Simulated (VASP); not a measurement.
# YTe in VASP: notebook, part 2 of 3

VASP 6.6.1. Earlier steps stand in the parts before.

### 3 Electric field gradients, PBEsol (equal xx and yy strain of -1 %)

Contents of INCAR:

```
SYSTEM = YTe
PREC = Accurate
ENCUT = 520
EDIFF = 1E-8
ISMEAR = -1
SIGMA = 0.05
LREAL = .False.
LASPH = .True.
NELM = 100
ALGO = Normal
ISIF = 2
LWAVE = .False.
LCHARG = .False.
GGA = PS
LEFG = .True.
NBANDS = 16
```

Contents of KPOINTS:

```
Automatic mesh
0
Gamma
  12 12 12
  0 0 0
```

Contents of POSCAR:

```
YTe
1.0
    0.0000000000      3.0170250000      3.0475000000
    3.0170250000      0.0000000000      3.0475000000
    3.0170250000      3.0170250000      0.0000000000
Y Te
1 1
Direct
    0.0000000000      0.0000000000      0.0000000000
    0.5000000000      0.5000000000      0.5000000000
```

Potentials or basis: VASP PAW PBE potentials, release 64 (Y_sv, Te).

Command:

```sh
$ cat potpaw_PBE.64/Y_sv/POTCAR potpaw_PBE.64/Te/POTCAR > POTCAR
$ mpirun -np 1 vasp_std > vasp.out
```

OUTCAR:

```text
SYSTEM = YTe
   PREC = Accurate
   ENCUT = 520
   EDIFF = 1E-8
   ISMEAR = -1
   LREAL = .False.
   LASPH = .True.
   NELM = 100
   ISIF = 2
   GGA = PS

 ion  position               nearest neighbor table
   1  0.000  0.000  0.000-   2 3.02   2 3.02   2 3.02   2 3.02   2 3.05   2 3.05
   2  0.500  0.500  0.500-   1 3.02   1 3.02   1 3.02   1 3.02   1 3.05   1 3.05

  LATTYP: Found a body centered tetragonal cell.
 ALAT       =     4.2667176730
 C/A-ratio  =     1.4284985479

  Lattice vectors:

 A1 = (  -3.0170250000,   0.0000000000,   3.0475000000)
 A2 = (   3.0170250000,   0.0000000000,   3.0475000000)
 A3 = (   0.0000000000,   3.0170250000,  -3.0475000000)

Analysis of symmetry for initial positions (statically):
=====================================================================
 Subroutine PRICEL returns:
 Original cell was already a primitive cell.

 Routine SETGRP: Setting up the symmetry group for a
[... 646 lines left out ...]
      direct lattice vectors                 reciprocal lattice vectors
     0.000000000  3.017025000  3.047500000    -0.165726171  0.165726171  0.164068909
     3.017025000  0.000000000  3.047500000     0.165726171 -0.165726171  0.164068909
     3.017025000  3.017025000  0.000000000     0.165726171  0.165726171 -0.164068909

 POSITION                                       TOTAL-FORCE (eV/Angst)
 -----------------------------------------------------------------------------------
      0.00000      0.00000      0.00000         0.000000     -0.000000      0.000000
      3.01702      3.01702      3.04750        -0.000000      0.000000     -0.000000
 -----------------------------------------------------------------------------------
    total drift:                                0.000000     -0.000000     -0.000000

  FREE ENERGIE OF THE ION-ELECTRON SYSTEM (eV)
  ---------------------------------------------------
  free  energy   TOTEN  =       -13.0940764712 eV

  energy  without entropy=      -13.0874228023  energy(sigma->0) =      -13.09074964

 Electric field gradients (V/A^2)
---------------------------------------------------------------------
 ion       V_xx      V_yy      V_zz      V_xy      V_xz      V_yz
---------------------------------------------------------------------
   1      -4.042    -4.042     8.084    -0.000    -0.000    -0.000
   2      -7.523    -7.523    15.046     0.000     0.000     0.000
---------------------------------------------------------------------

 Electric field gradients after diagonalization (V/A^2)
 (convention: |V_zz| > |V_xx| > |V_yy|)
----------------------------------------------------------------------
 ion       V_xx      V_yy      V_zz     asymmetry (V_yy - V_xx)/ V_zz
----------------------------------------------------------------------
   1      -4.042    -4.042     8.084       0.000
   2      -7.523    -7.523    15.046       0.000
----------------------------------------------------------------------

           NMR quadrupolar parameters

 Cq : quadrupolar parameter    Cq=e*Q*V_zz/h
 eta: asymmetry parameters     (V_yy - V_xx)/ V_zz
 Q  : nuclear electric quadrupole moment in mb (millibarn)
----------------------------------------------------------------------
 ion       Cq(MHz)       eta       Q (mb)
----------------------------------------------------------------------
   1       0.020       0.000       1.000
   2       0.036       0.000       1.000
----------------------------------------------------------------------
```

OSZICAR:

```text
N       E                     dE             d eps       ncg     rms          rms(c)
DAV:   1     0.548382121875E+02    0.54838E+02   -0.75871E+03  5216   0.943E+02
DAV:   2    -0.105684234353E+02   -0.65407E+02   -0.62212E+02  7112   0.191E+02
DAV:   3    -0.134958098025E+02   -0.29274E+01   -0.29065E+01  7200   0.308E+01
DAV:   4    -0.135871035494E+02   -0.91294E-01   -0.91265E-01  7072   0.539E+00
DAV:   5    -0.135886629176E+02   -0.15594E-02   -0.15593E-02  7000   0.632E-01    0.240E+01
DAV:   6    -0.131577215061E+02    0.43094E+00   -0.55908E-01  6096   0.425E+00    0.169E+01
DAV:   7    -0.131152083675E+02    0.42513E-01   -0.45412E-01  7112   0.382E+00    0.287E+00
DAV:   8    -0.130946364820E+02    0.20572E-01   -0.12079E-01  5688   0.211E+00    0.337E-01
DAV:   9    -0.130942756745E+02    0.36081E-03   -0.57885E-03  6136   0.512E-01    0.248E-01
DAV:  10    -0.130940837966E+02    0.19188E-03   -0.59613E-04  6720   0.140E-01    0.178E-01
DAV:  11    -0.130940762471E+02    0.75495E-05   -0.73870E-05  5944   0.669E-02    0.524E-02
DAV:  12    -0.130940769494E+02   -0.70232E-06   -0.67834E-06  7072   0.171E-02    0.495E-02
DAV:  13    -0.130940769902E+02   -0.40819E-07   -0.93686E-06  8320   0.188E-02    0.140E-02
DAV:  14    -0.130940768664E+02    0.12379E-06   -0.54772E-07  6128   0.521E-03    0.101E-02
DAV:  15    -0.130940764567E+02    0.40974E-06   -0.47155E-07  7976   0.391E-03    0.144E-03
DAV:  16    -0.130940764693E+02   -0.12559E-07   -0.11136E-08  5080   0.694E-04    0.108E-03
DAV:  17    -0.130940764712E+02   -0.19750E-08   -0.19226E-09  3064   0.321E-04
   1 F= -.13094076E+02 E0= -.13090750E+02  d E =-.665367E-02
```

stdout:

```text
POSCAR found type information on POSCAR Y Te
 POSCAR found :  2 types and       2 ions
 scaLAPACK will be used
 -----------------------------------------------------------------------------
|                                                                             |
|                                                                             |
|     You enforced a specific xc type in the INCAR file but a different       |
|     I HOPE YOU KNOW WHAT YOU ARE DOING!                                     |
|                                                                             |
 -----------------------------------------------------------------------------

 LDA part: xc-table for (Slater+PW92), standard interpolation
 POSCAR, INCAR and KPOINTS ok, starting setup
 FFT: planning ... GRIDC
 FFT: planning ... GRID_SOFT
 FFT: planning ... GRID
 WAVECAR not read
 entering main loop
ion   1

ion   2
```

It took 52 s on 1 thread of Intel Xeon 6975P-C (Granite Rapids), shared host; peak memory 0.31 GiB.

Results:

```
Free energy                             : -13.0941 eV
Pressure                                : 1.0 GPa
Band gap on the k mesh                  : zero (an odd number of electrons rules out a gap without spin polarisation)
Largest electric field gradient by atom : Y +8.1; Te +15.0 V/Å²
```

Stress tensor (GPa, compression positive):
```
 1.56  0.00  0.00
 0.00  1.56  0.00
 0.00  0.00 -0.23
```

Electric field gradients, principal values (V/Å²):
```csv
atom,least,middle,greatest (by size)
1 Y,-4.042,-4.042,8.084
2 Te,-7.523,-7.523,15.046
```

Caveat: the cell differs from its parent crystal (equal xx and yy strain of -1 %); without QUAD_EFG the Cq values of the log hold for a quadrupole moment of 1 mb, not for the nuclei; the PAW data sets were made with another functional, which shifts forces and pressure a little; spin-orbit coupling is left out, which moves the levels of the heavy elements.

### 4 Electric field gradients, PBEsol (equal xx and yy strain of +2 %)

INCAR is that of step 3.

Contents of KPOINTS:

```
regular mesh
0
Gamma
  12 12 12
  0 0 0
```

Contents of POSCAR:

```
YTe
1.0
    0.0000000000      3.1084500000      3.0475000000
    3.1084500000      0.0000000000      3.0475000000
    3.1084500000      3.1084500000      0.0000000000
Y Te
1 1
Direct
    0.0000000000      0.0000000000      0.0000000000
    0.5000000000      0.5000000000      0.5000000000
```

Potentials or basis: VASP PAW PBE potentials, release 64 (Y_sv, Te).

Command:

```sh
$ cat potpaw_PBE.64/Y_sv/POTCAR potpaw_PBE.64/Te/POTCAR > POTCAR
$ mpirun -np 1 vasp_std > vasp.out
```

OUTCAR:

```text
SYSTEM = YTe
   PREC = Accurate
   ENCUT = 520
   EDIFF = 1E-8
   ISMEAR = -1
   LREAL = .False.
   LASPH = .True.
   NELM = 100
   ISIF = 2
   GGA = PS

 ion  position               nearest neighbor table
   1  0.000  0.000  0.000-   2 3.05   2 3.05   2 3.11   2 3.11   2 3.11   2 3.11
   2  0.500  0.500  0.500-   1 3.05   1 3.05   1 3.11   1 3.11   1 3.11   1 3.11

  LATTYP: Found a body centered tetragonal cell.
 ALAT       =     4.3960121480
 C/A-ratio  =     1.3864838847

  Lattice vectors:

 A1 = (   0.0000000000,  -3.1084500000,  -3.0475000000)
 A2 = (   0.0000000000,   3.1084500000,  -3.0475000000)
 A3 = (   3.1084500000,   0.0000000000,   3.0475000000)

Analysis of symmetry for initial positions (statically):
=====================================================================
 Subroutine PRICEL returns:
 Original cell was already a primitive cell.

 Routine SETGRP: Setting up the symmetry group for a
[... 644 lines left out ...]
  energy-cutoff  :      520.00
  volume of cell :       58.89
      direct lattice vectors                 reciprocal lattice vectors
     0.000000000  3.108450000  3.047500000    -0.160851872  0.160851872  0.164068909
     3.108450000  0.000000000  3.047500000     0.160851872 -0.160851872  0.164068909
     3.108450000  3.108450000  0.000000000     0.160851872  0.160851872 -0.164068909

 POSITION                                       TOTAL-FORCE (eV/Angst)
 -----------------------------------------------------------------------------------
      0.00000      0.00000      0.00000         0.000000      0.000000      0.000000
      3.10845      3.10845      3.04750         0.000000     -0.000000      0.000000
 -----------------------------------------------------------------------------------
    total drift:                                0.000000     -0.000000     -0.000000

  FREE ENERGIE OF THE ION-ELECTRON SYSTEM (eV)
  ---------------------------------------------------
  free  energy   TOTEN  =       -13.0666768895 eV

  energy  without entropy=      -13.0589077335  energy(sigma->0) =      -13.06279231

 Electric field gradients (V/A^2)
---------------------------------------------------------------------
 ion       V_xx      V_yy      V_zz      V_xy      V_xz      V_yz
---------------------------------------------------------------------
   1       7.575     7.575   -15.150     0.000     0.000     0.000
   2      13.998    13.998   -27.995     0.000     0.000     0.000
---------------------------------------------------------------------

 Electric field gradients after diagonalization (V/A^2)
 (convention: |V_zz| > |V_xx| > |V_yy|)
----------------------------------------------------------------------
 ion       V_xx      V_yy      V_zz     asymmetry (V_yy - V_xx)/ V_zz
----------------------------------------------------------------------
   1       7.575     7.575   -15.150       0.000
   2      13.998    13.997   -27.995       0.000
----------------------------------------------------------------------

           NMR quadrupolar parameters

 Cq : quadrupolar parameter    Cq=e*Q*V_zz/h
 eta: asymmetry parameters     (V_yy - V_xx)/ V_zz
 Q  : nuclear electric quadrupole moment in mb (millibarn)
----------------------------------------------------------------------
 ion       Cq(MHz)       eta       Q (mb)
----------------------------------------------------------------------
   1      -0.037       0.000       1.000
   2      -0.068       0.000       1.000
----------------------------------------------------------------------
```

OSZICAR:

```text
N       E                     dE             d eps       ncg     rms          rms(c)
DAV:   1     0.547334746614E+02    0.54733E+02   -0.74968E+03  5216   0.935E+02
DAV:   2    -0.104824369894E+02   -0.65216E+02   -0.62030E+02  7064   0.190E+02
DAV:   3    -0.135081569833E+02   -0.30257E+01   -0.30056E+01  7256   0.312E+01
DAV:   4    -0.136085577677E+02   -0.10040E+00   -0.10034E+00  7168   0.557E+00
DAV:   5    -0.136099999461E+02   -0.14422E-02   -0.14421E-02  7136   0.592E-01    0.213E+01
DAV:   6    -0.131366715314E+02    0.47333E+00   -0.62054E-01  6072   0.433E+00    0.154E+01
DAV:   7    -0.130855372478E+02    0.51134E-01   -0.46464E-01  7152   0.374E+00    0.331E+00
DAV:   8    -0.130675266410E+02    0.18011E-01   -0.11623E-01  5744   0.200E+00    0.334E-01
DAV:   9    -0.130668600911E+02    0.66655E-03   -0.56092E-03  6224   0.492E-01    0.238E-01
DAV:  10    -0.130666843747E+02    0.17572E-03   -0.59172E-04  6744   0.136E-01    0.177E-01
DAV:  11    -0.130666770107E+02    0.73640E-05   -0.77975E-05  6192   0.669E-02    0.586E-02
DAV:  12    -0.130666771192E+02   -0.10857E-06   -0.10340E-05  6768   0.217E-02    0.445E-02
DAV:  13    -0.130666770732E+02    0.46036E-07   -0.56632E-06  8672   0.142E-02    0.173E-02
DAV:  14    -0.130666770839E+02   -0.10670E-07   -0.49712E-07  6312   0.466E-03    0.616E-03
DAV:  15    -0.130666769027E+02    0.18116E-06   -0.11217E-07  7688   0.180E-03    0.119E-03
DAV:  16    -0.130666768880E+02    0.14698E-07   -0.45731E-09  4400   0.346E-04    0.745E-04
DAV:  17    -0.130666768895E+02   -0.14327E-08   -0.12231E-09  3176   0.216E-04
   1 F= -.13066677E+02 E0= -.13062792E+02  d E =-.776916E-02
```

Run time: 82 s. Hardware: 1 thread of Intel Xeon 6975P-C (Granite Rapids), shared host; peak memory 0.32 GiB.

Results:

```
Free energy                             : -13.0667 eV
Pressure                                : -2.8 GPa
Band gap on the k mesh                  : zero (an odd number of electrons rules out a gap without spin polarisation)
Largest electric field gradient by atom : Y -15.2; Te -28.0 V/Å²
```

Electric field gradients, principal values (V/Å²):
| atom | least | middle | greatest (by size) |
| --- | --- | --- | --- |
| 1 Y | 7.575 | 7.575 | -15.150 |
| 2 Te | 13.997 | 13.998 | -27.995 |

Caveat: the cell differs from its parent crystal (equal xx and yy strain of +2 %); without QUAD_EFG the Cq values of the log hold for a quadrupole moment of 1 mb, not for the nuclei; the PAW data sets were made with another functional, which shifts forces and pressure a little; spin-orbit coupling is left out, which moves the levels of the heavy elements.

(Part 2 of 3 ends here.)
